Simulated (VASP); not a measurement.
# Li2Mg (P-62m) in VASP: notebook

Li2Mg is run at these levels: PBEsol+D3(BJ); tasks: single point, relaxation of cell and atoms.

All numbers are computed with VASP 6.6.1; they aren't measurements. Logs are shortened: lines on timing, memory, paths and dates and some standing lists are left out, and cuts for length are marked.

### Step 1. The cell of the first run

Symmetry: P-62m, No. 189, hexagonal system. Conventional cell: a = 5.190 Å, b = 5.190 Å, c = 4.902 Å, α = 90.00°, β = 90.00°, γ = 120.00°. Within 3.9 Å of Li (site symmetry m2m) lie 8 Li at 2.96 to 3.01 Å and 4 Mg at 3.01 Å. Li (site symmetry -62m) has 6 Li at 2.99 Å and 6 Mg at 3.00 Å within 3.9 Å. Mg (site symmetry -6) has 3 Mg at 3.00 Å and 9 Li at 3.00 to 3.01 Å within 3.9 Å.

### Step 2. Single point, PBEsol+D3(BJ)

INCAR reads:

```
PREC = Accurate ; ENCUT = 750
EDIFF = 1E-6 ; ISMEAR = -1
SIGMA = 0.2 ; LREAL = F
LASPH = T ; NELM = 120
ALGO = Normal ; ISIF = 2
LWAVE = F ; LCHARG = T
GGA = PS ; IVDW = 12
LELF = T ; LVHAR = T
NBANDS = 17 ; GGA_COMPAT = F
```

KPOINTS reads:

```
regular mesh
0
Gamma
  3 3 3
```

POSCAR reads:

```
Li2Mg
1.0
    5.1898352444      0.0000000028      0.0000000000
   -2.5949176247      4.4945291617      0.0000000000
    0.0000000000      0.0000000000      4.9016636609
Li Mg
4 2
Direct
    0.6702041797      0.0000000000      0.0000000000
    0.3297958203      0.3297958203      0.0000000000
    0.0000000000      0.6702041797      0.0000000000
    0.0000000000      0.0000000000      0.5000000000
    0.6666666667      0.3333333333      0.5000000000
    0.3333333333      0.6666666667      0.5000000000
```

Potentials or basis: VASP PAW PBE potentials, release 64 (Li_sv, Mg).

Started as:

```
$ cat potpaw_PBE.64/Li_sv/POTCAR potpaw_PBE.64/Mg/POTCAR > POTCAR
$ mpirun -np 1 vasp_std > vasp.out
```

OUTCAR:

```text
PREC = Accurate
   ENCUT = 750
   EDIFF = 1E-6
   ISMEAR = -1
   LREAL = F
   LASPH = T
   NELM = 120
   ISIF = 2
   GGA = PS
   IVDW = 12
 IVDW          = 12

 ion  position               nearest neighbor table
   1  0.670  0.000  0.000-   5 3.01   5 3.01   6 3.01   6 3.01
   2  0.330  0.330  0.000-   5 3.01   5 3.01   6 3.01   6 3.01
   3  0.000  0.670  0.000-   6 3.01   6 3.01   5 3.01   5 3.01
   4  0.000  0.000  0.500-   5 3.00   6 3.00   5 3.00   6 3.00   5 3.00   6 3.00
   5  0.667  0.333  0.500-   6 3.00   6 3.00   4 3.00   4 3.00   4 3.00   6 3.00   1 3.01   1 3.01
                             3 3.01   3 3.01   2 3.01   2 3.01
   6  0.333  0.667  0.500-   5 3.00   5 3.00   4 3.00   4 3.00   4 3.00   5 3.00   3 3.01   3 3.01
                             1 3.01   1 3.01   2 3.01   2 3.01

  LATTYP: Found a hexagonal cell.
 ALAT       =     5.1898352444
 C/A-ratio  =     0.9444738474

  Lattice vectors:

 A1 = (   5.1898352444,   0.0000000028,   0.0000000000)
 A2 = (  -2.5949176247,   4.4945291617,   0.0000000000)
 A3 = (   0.0000000000,   0.0000000000,   4.9016636609)

Analysis of symmetry for initial positions (statically):
=====================================================================
 Subroutine PRICEL returns:
 Original cell was already a primitive cell.

 Routine SETGRP: Setting up the symmetry group for a
 hexagonal supercell.

 Subroutine GETGRP returns: Found 12 space group operations
 (whereof 12 operations were pure point group operations)
 out of a pool of 24 trial point group operations.

The static configuration has the point symmetry D_3h.

Analysis of symmetry for dynamics (positions and initial velocities):
=====================================================================
 Subroutine PRICEL returns:
 Original cell was already a primitive cell.

 Routine SETGRP: Setting up the symmetry group for a
 hexagonal supercell.

 Subroutine GETGRP returns: Found 12 space group operations
 (whereof 12 operations were pure point group operations)
 out of a pool of 24 trial point group operations.

The dynamic configuration has the point symmetry D_3h.

 Subroutine INISYM returns: Found 12 space group operations
 (whereof 12 operations are pure point group operations),
 and found     1 'primitive' translations

----------------------------------------------------------------------------------------

                                     Primitive cell

  volume of cell :     114.3355

  direct lattice vectors                    reciprocal lattice vectors
     5.189835244  0.000000003  0.000000000     0.192684344  0.111246358  0.000000000
    -2.594917625  4.494529162  0.000000000    -0.000000000  0.222492716  0.000000000
     0.000000000  0.000000000  4.901663661     0.000000000  0.000000000  0.204012366

  length of vectors
     5.189835244  5.189835244  4.901663661     0.222492716  0.222492716  0.204012366

  position of ions in fractional coordinates (direct lattice)
     0.670204180  0.000000000  0.000000000
     0.329795820  0.329795820  0.000000000
     0.000000000  0.670204180  0.000000000
     0.000000000  0.000000000  0.500000000
     0.666666667  0.333333333  0.500000000
     0.333333333  0.666666667  0.500000000

  ion indices of the primitive-cell ions
   primitive index   ion index
                 1           1
                 2           2
                 3           3
                 4           4
                 5           5
                 6           6

----------------------------------------------------------------------------------------

 KPOINTS: regular mesh

Automatic generation of k-mesh.
 Grid dimensions read from file:
 generate k-points for:    3    3    3

 Generating k-lattice:

  Cartesian coordinates                     Fractional coordinates (reciprocal lattice)
     0.064228115  0.037082119  0.000000000     0.333333333  0.000000000  0.000000000
    -0.000000000  0.074164239  0.000000000     0.000000000  0.333333333  0.000000000
     0.000000000  0.000000000  0.068004122     0.000000000  0.000000000  0.333333333

  Length of vectors
     0.074164239  0.074164239  0.068004122

  Shift w.r.t. Gamma in fractional coordinates (k-lattice)
     0.000000000  0.000000000  0.000000000

 Subroutine IBZKPT returns following result:
 ===========================================

 Found      6 irreducible k-points:

 Following reciprocal coordinates:
            Coordinates               Weight
  0.000000  0.000000  0.000000      1.000000
  0.333333  0.000000  0.000000      6.000000
  0.333333  0.333333  0.000000      2.000000
  0.000000  0.000000  0.333333      2.000000
  0.333333  0.000000  0.333333     12.000000
  0.333333  0.333333  0.333333      4.000000
   k-points           NKPTS =      6   k-points in BZ     NKDIM =      6   number of bands    NBANDS=     17
   number of dos      NEDOS =    301   number of ions     NIONS =      6
   total plane-waves  NPLWV = 110592
   dimension x,y,z NGX =    48 NGY =   48 NGZ =   48
   dimension x,y,z NGXF=    96 NGYF=   96 NGZF=   96
   ions per type =               4   2
   NGX,Y,Z   is equivalent  to a cutoff of  15.38, 15.38, 16.28 a.u.
   NGXF,Y,Z  is equivalent  to a cutoff of  30.75, 30.75, 32.56 a.u.
 SYSTEM =  unknown system
   PREC   = accura    normal or accurate (medium, high low for compatibility)
   ISTART =      0    job   : 0-new  1-cont  2-samecut
   ICHARG =      2    charge: 1-file 2-atom 10-const
   ISPIN  =      1    spin polarized calculation?
   LNONCOLLINEAR =      F non collinear calculations
   LSORBIT =      F    spin-orbit coupling
   LASPH  =      T    aspherical Exc in radial PAW
   ENCUT  =  750.0 eV  55.12 Ry    7.42 a.u.  11.59 11.59 10.95*2*pi/ulx,y,z
   NELM   =    120;   NELMIN=  2; NELMDL= -5     # of ELM steps
   EDIFF  = 0.1E-05   stopping-criterion for ELM
   LREAL  =      F    real-space projection
   EDIFFG = 0.1E-04   stopping-criterion for IOM
   NSW    =      0    number of steps for IOM
   IBRION =     -1    ionic relax: 0-MD 1-quasi-New 2-CG
   NFREE  =      0    steps in history (QN), initial steepest desc. (CG)
   ISIF   =      2    stress and relaxation
   ISYM   =      2    0-nonsym 1-usesym 2-fastsym
   POTIM  = 0.5000    time-step for ionic-motion
   TEBEG  =    0.0;   TEEND  =   0.0 temperature during run
   PSTRESS=    0.0 pullay stress
   NELECT =      16.0000    total number of electrons
   NUPDOWN=      -1.0000    fix difference up-down
   EMIN   =  10.00;   EMAX   =-10.00  energy-range for DOS
   EFERMI =   0.00;   METHOD = LEGACY
   ISMEAR =    -1;   SIGMA  =   0.20  broadening in eV -4-tet -1-fermi 0-gaus
   EFERMI_NEDOS =   21; number of points for ismear=-14 and -15
   IALGO  =     38    algorithm
   IMIX   =      4    mixing-type and parameters
     AMIX     =   0.40;   BMIX     =  1.00
     AMIX_MAG =   1.60;   BMIX_MAG =  1.00
  volume/ion in A,a.u.               =      19.06       128.60
  Fermi-wavevector in a.u.,A,eV,Ry     =   0.849939  1.606152  9.828797  0.722396
  Thomas-Fermi vector in A             =   1.965838
   LORBIT       =      0    0 simple, 1 ext, 2 COOP (PROOUT), +10 PAW based schemes
   GGA     = PS    functional components
   LHFCALC =     F    Hartree Fock is set to
   AEXX    =    0.0000 exact exchange contribution
   IVDW    =    12    specifies the selected vdW correction
   LEPSILON=     F    determine dielectric tensor
   LRPA    =     F    only Hartree local field effects (RPA)
 non-spin polarized calculation
  energy-cutoff  :      750.00
  volume of cell :      114.34
 maximum number of plane-waves:      5368
 NGX is ok and might be reduce to    48
   NGX = 23   NGY = 23   NGZ = 21

 number of electron      15.9999998 magnetization

 Free energy of the ion-electron system (eV)
  ---------------------------------------------------
  ext. energy  EPLUGINS =         0.00000000
  ---------------------------------------------------
  free energy    TOTEN  =       -11.44951397 eV

  energy without entropy =      -10.98548199  energy(sigma->0) =      -11.21749798

 E-fermi :   1.6619     XC(G=0):  -7.8794

 val. band max:        1.4291923856   @ k =   0.3333   0.0000   0.3333
 cond. band min:       1.7465657531   @ k =   0.3333   0.0000   0.3333
 fundamental gap:      0.3173733675
 Fermi energy:         1.6619199371

 k-point     1 :       0.0000    0.0000    0.0000
  band No.  band energies     occupation
      1     -44.0077      2.00000
      2     -43.9883      2.00000
      3     -43.9883      2.00000
      4     -43.9374      2.00000
      5      -3.6492      2.00000
      6       0.9769      1.93697
[... 9 lines left out ...]
     16       7.6987      0.00000
     17       7.6988      0.00000

 k-point     2 :       0.3333    0.0000    0.0000
  band No.  band energies     occupation
      1     -44.0022      2.00000
      2     -43.9922      2.00000
      3     -43.9900      2.00000
      4     -43.9373      2.00000
      5      -2.9730      2.00000
      6      -0.7527      1.99999
[... 9 lines left out ...]
     16       7.0278      0.00000
     17       7.4337      0.00000

 k-point     3 :       0.3333    0.3333    0.0000
  band No.  band energies     occupation
      1     -43.9961      2.00000
      2     -43.9942      2.00000
      3     -43.9942      2.00000
      4     -43.9373      2.00000
      5      -1.8255      2.00000
      6      -1.8255      2.00000
[... 9 lines left out ...]
     16       7.1274      0.00000
     17      10.1521      0.00000

 k-point     4 :       0.0000    0.0000    0.3333
  band No.  band energies     occupation
      1     -44.0071      2.00000
      2     -43.9883      2.00000
      3     -43.9883      2.00000
      4     -43.9380      2.00000
      5      -3.2376      2.00000
      6      -0.8129      1.99999
[... 9 lines left out ...]
     16       6.4393      0.00000
     17       7.3379      0.00000

 k-point     5 :       0.3333    0.0000    0.3333
  band No.  band energies     occupation
      1     -44.0017      2.00000
      2     -43.9921      2.00000
      3     -43.9899      2.00000
      4     -43.9380      2.00000
      5      -2.5425      2.00000
      6      -0.2967      1.99989
[... 9 lines left out ...]
     16       7.9238      0.00000
     17       8.7204      0.00000

 k-point     6 :       0.3333    0.3333    0.3333
  band No.  band energies     occupation
      1     -43.9954      2.00000
      2     -43.9942      2.00000
      3     -43.9942      2.00000
      4     -43.9380      2.00000
      5      -1.3668      2.00000
      6      -1.3668      2.00000
[... 9 lines left out ...]
     16       7.5239      0.00000
     17       9.1416      0.00000

------------------------ aborting loop because EDIFF is reached ----------------------------------------

 Edisp (eV)   -1.22629

 E8    (eV) :    -0.7974

  FORCE on cell =-STRESS in cart. coord.  units (eV):
  Direction    XX          YY          ZZ          XY          YZ          ZX
  --------------------------------------------------------------------------------------
  -------------------------------------------------------------------------------------
  Total      -0.07092    -0.07092    -0.06840     0.00000     0.00000     0.00000
  in kB      -0.99385    -0.99385    -0.95852     0.00000     0.00000     0.00000
  external pressure =       -0.98 kB  Pullay stress =        0.00 kB

 VOLUME and BASIS-vectors are now :
 -----------------------------------------------------------------------------
  energy-cutoff  :      750.00
  volume of cell :      114.34
      direct lattice vectors                 reciprocal lattice vectors
     5.189835244  0.000000003  0.000000000     0.192684344  0.111246358  0.000000000
    -2.594917625  4.494529162  0.000000000    -0.000000000  0.222492716  0.000000000
     0.000000000  0.000000000  4.901663661     0.000000000  0.000000000  0.204012366

 POSITION                                       TOTAL-FORCE (eV/Angst)
 -----------------------------------------------------------------------------------
      3.47825      0.00000      0.00000        -0.000924     -0.000000      0.000000
      0.85579      1.48228      0.00000         0.000462      0.000800     -0.000000
     -1.73912      3.01225      0.00000         0.000462     -0.000800      0.000000
      0.00000      0.00000      2.45083         0.000000      0.000000      0.000000
      2.59492      1.49818      2.45083        -0.000000      0.000000      0.000000
     -0.00000      2.99635      2.45083        -0.000000      0.000000      0.000000
 -----------------------------------------------------------------------------------
    total drift:                               -0.000000     -0.000000      0.000000

  FREE ENERGIE OF THE ION-ELECTRON SYSTEM (eV)
  ---------------------------------------------------
  free  energy   TOTEN  =       -12.6758006620 eV

  energy  without entropy=      -12.2117686805  energy(sigma->0) =      -12.44378467
```

It took 44 s on 1 thread of Intel Xeon 8481C, shared host; peak memory 0.31 GiB.

Results:

```
Free energy                : -12.6758 eV
Pressure                   : -0.1 GPa
Band gap on the k mesh     : zero (bands 8 and 9 overlap by 2.28 eV)
Dispersion energy per atom : -0.204 eV
```

Levels at points of the mesh, in eV from the Fermi level:
```
           k point  band 3  band 4  band 5  band 6  band 7  band 8  band 9  band 10  band 11  band 12
(0.00, 0.00, 0.00)  -45.65  -45.60   -5.31   -0.69    0.60    0.60    0.92     1.36     1.36     1.59
```

Caveat: the k points lie up to 0.47 Å⁻¹ apart, too coarse for converged energies and pressures of a metal; the PAW data sets were made with another functional, which shifts forces and pressure a little.

### Step 3. Relaxation of cell and atoms, PBEsol+D3(BJ), target pressure 2 GPa, at which the enthalpy is minimised

This run uses another cell than the first one, of 20.50 Å³/atom.

INCAR reads:

```
  PREC = Accurate
  ENCUT = 750
  EDIFF = 1E-7
  ISMEAR = -1
  SIGMA = 0.2
  LREAL = F
  LASPH = T
  NELM = 120
  ALGO = Normal
  ISIF = 3
  LWAVE = F
  LCHARG = F
  GGA = PS
  IVDW = 12
  IBRION = 2
  NSW = 80
  EDIFFG = -0.01
  PSTRESS = 20.0
  GGA_COMPAT = F
  NELMIN = 4
```

KPOINTS reads:

```
Automatic mesh
0
Gamma
  3 3 3
```

POSCAR reads:

```
Li2Mg
1.0
    5.2964821100      0.0000000000      0.0000000000
   -2.6482410600      4.5868880600      0.0000000000
    0.0000000000      0.0000000000      5.0626678600
Li Mg
4 2
Direct
    0.6668551610      0.0000000000      0.0000000000
    0.3331448400      0.3331448403      0.0000000000
    0.0000000010      0.6668551597      0.0000000000
    0.0000000000      0.0000000000      0.5000000000
    0.6666666699      0.3333333297      0.5000000000
    0.3333333301      0.6666666703      0.5000000000
```

Potentials or basis: VASP PAW PBE potentials, release 64 (Li_sv, Mg).

Started as:

```
$ cat potpaw_PBE.64/Li_sv/POTCAR potpaw_PBE.64/Mg/POTCAR > POTCAR
$ mpirun -np 1 vasp_std > vasp.out
```

Wall time 2.3 min (1 thread of Intel Xeon 8481C, shared host); peak memory 0.34 GiB.

It converged, with:

| Item | Value |
| --- | --- |
| Free energy | -12.6342 eV |
| Relaxed volume | 17.69 Å³/atom |
| Relaxed cell | a = 5.066 Å, b = 5.066 Å, c = 4.775 Å, α = 90.00°, β = 90.00°, γ = 120.00° |
| Space group after relaxing (to 0.1 Å) | P-62m (No. 189) |
| Energy change on relaxing (the run minimises the enthalpy) | -0.5 meV/atom |
| Ionic steps | 9 |
| Pressure after relaxing | 1.9 GPa |
| Band gap on the k mesh | zero (bands 8 and 9 overlap by 2.39 eV) |
| Dispersion energy per atom | -0.221 eV |

Step by step:
```tsv
step	energy change (eV)	largest force (eV/Å)	pressure (GPa)	volume (Å³)
1	0.0000	0.0069	-1.57	122.99
2	-0.0459	0.0331	-0.19	115.04
3	-0.0146	0.0657	1.61	107.46
4	0.0021	0.0731	2.03	105.98
5	-0.0019	0.0714	1.94	106.30
6	-0.0025	0.0606	1.94	106.27
7	-0.0033	0.0282	1.93	106.19
8	-0.0005	0.0400	1.94	106.01
9	-0.0029	0.0016	1.93	106.12
```

Final structure:
```
CELL_PARAMETERS angstrom
5.06564 0.00000 0.00000
-2.53282 4.38697 0.00000
0.00000 0.00000 4.77506
ATOMIC_POSITIONS crystal
Li 0.67235 0.00000 0.00000
Li 0.32765 0.32765 0.00000
Li 0.00000 0.67235 0.00000
Li 0.00000 0.00000 0.50000
Mg 0.66667 0.33333 0.50000
Mg 0.33333 0.66667 0.50000
```

Levels at points of the mesh, in eV from the Fermi level:
| k point | band 3 | band 4 | band 5 | band 6 | band 7 | band 8 | band 9 | band 10 | band 11 | band 12 |
| --- | --- | --- | --- | --- | --- | --- | --- | --- | --- | --- |
| (0.00, 0.00, 0.00) | -45.52 | -45.47 | -5.49 | -0.73 | 0.60 | 0.60 | 1.05 | 1.43 | 1.43 | 1.77 |

Caveat: the k points lie up to 0.48 Å⁻¹ apart in the final cell, too coarse for converged energies and pressures of a metal; the cell is relaxed towards a set pressure, so the run minimises the enthalpy, not the energy; the PAW data sets were made with another functional, which shifts forces and pressure a little.

### Step 4. Single point, PBEsol+D3(BJ)

This run uses another cell than the first one, of 17.66 Å³/atom.

INCAR reads:

```
PREC = Accurate
ENCUT = 750
EDIFF = 1E-6
ISMEAR = -1
SIGMA = 0.2
LREAL = F
LASPH = T
NELM = 120
ALGO = Normal
ISIF = 2
LWAVE = F
LCHARG = F
GGA = PS
IVDW = 12
NBANDS = 17
GGA_COMPAT = F
```

KPOINTS is that of step 3.

POSCAR reads:

```
Li2Mg
1.0
    5.0595089811      0.0000000028      0.0000000000
   -2.5297544930      4.3816633070      0.0000000000
    0.0000000000      0.0000000000      4.7794701013
Li Mg
4 2
Direct
    0.6728106743      0.0000000000      0.0000000000
    0.3271893257      0.3271893257      0.0000000000
    0.0000000000      0.6728106743      0.0000000000
    0.0000000000      0.0000000000      0.5000000000
    0.6666666667      0.3333333333      0.5000000000
    0.3333333333      0.6666666667      0.5000000000
```

Started as:

```
$ cat potpaw_PBE.64/Li_sv/POTCAR potpaw_PBE.64/Mg/POTCAR > POTCAR
$ mpirun -np 1 vasp_std > vasp.out
```

Wall time 23 s (1 thread of Intel Xeon 8481C, shared host); peak memory 0.32 GiB.

It converged, with:

```yaml
Free_energy: -12.6262 eV
Pressure: 1.9 GPa
Largest_force: 0.007 eV/Å
Band_gap_on_the_k_mesh: zero (bands 8 and 9 overlap by 2.38 eV)
Dispersion_energy_per_atom: -0.221 eV
```

Forces in eV/Å, atoms in the order of the input:
```
Li  -0.007  0.000  0.000
Li   0.003  0.006  0.000
Li   0.003 -0.006  0.000
Li   0.000  0.000  0.000
Mg   0.000  0.000  0.000
Mg   0.000  0.000  0.000
```

Levels at points of the mesh, in eV from the Fermi level:
| k point | band 4 | band 5 | band 6 | band 7 | band 8 | band 9 | band 10 | band 11 |
| --- | --- | --- | --- | --- | --- | --- | --- | --- |
| (0.00, 0.00, 0.00) | -45.46 | -5.49 | -0.75 | 0.60 | 0.60 | 1.07 | 1.44 | 1.44 |

Caveat: the k points lie up to 0.48 Å⁻¹ apart, too coarse for converged energies and pressures of a metal; the PAW data sets were made with another functional, which shifts forces and pressure a little.

### Step 5. Overview

| task | cell | gap on the mesh (eV) | pressure (GPa) |
| --- | --- | --- | --- |
| single point | a = 5.190, b = 5.190, c = 4.902 Å, angles 90.0, 90.0, 120.0°, 6 atoms, atomic positions A | none | -0.1 |
| relaxation of cell and atoms | relaxed to 2 GPa from a = 5.296, b = 5.296, c = 5.063 Å, angles 90.0, 90.0, 120.0°, 6 atoms, atomic positions B | none | 1.9 |
| single point | a = 5.060, b = 5.060, c = 4.779 Å, angles 90.0, 90.0, 120.0°, 6 atoms, atomic positions C | none | 1.9 |

Alike in all rows: level PBEsol+D3(BJ); potentials or basis VASP PAW PBE potentials, release 64 (Li_sv, Mg); no spin polarisation; k mesh 3 × 3 × 3; cutoff (eV) 750; smearing fermi-dirac 0.2 eV.

Caveats: all runs use coarse meshes; the PAW data sets were made with another functional, which shifts forces and pressure a little; the cell is relaxed towards a set pressure, so the run minimises the enthalpy, not the energy (at least some runs).

Absolute energies hang on the potentials; compare differences alone.

The gap in the log of VASP goes by the Fermi energy; the results here count the filled bands.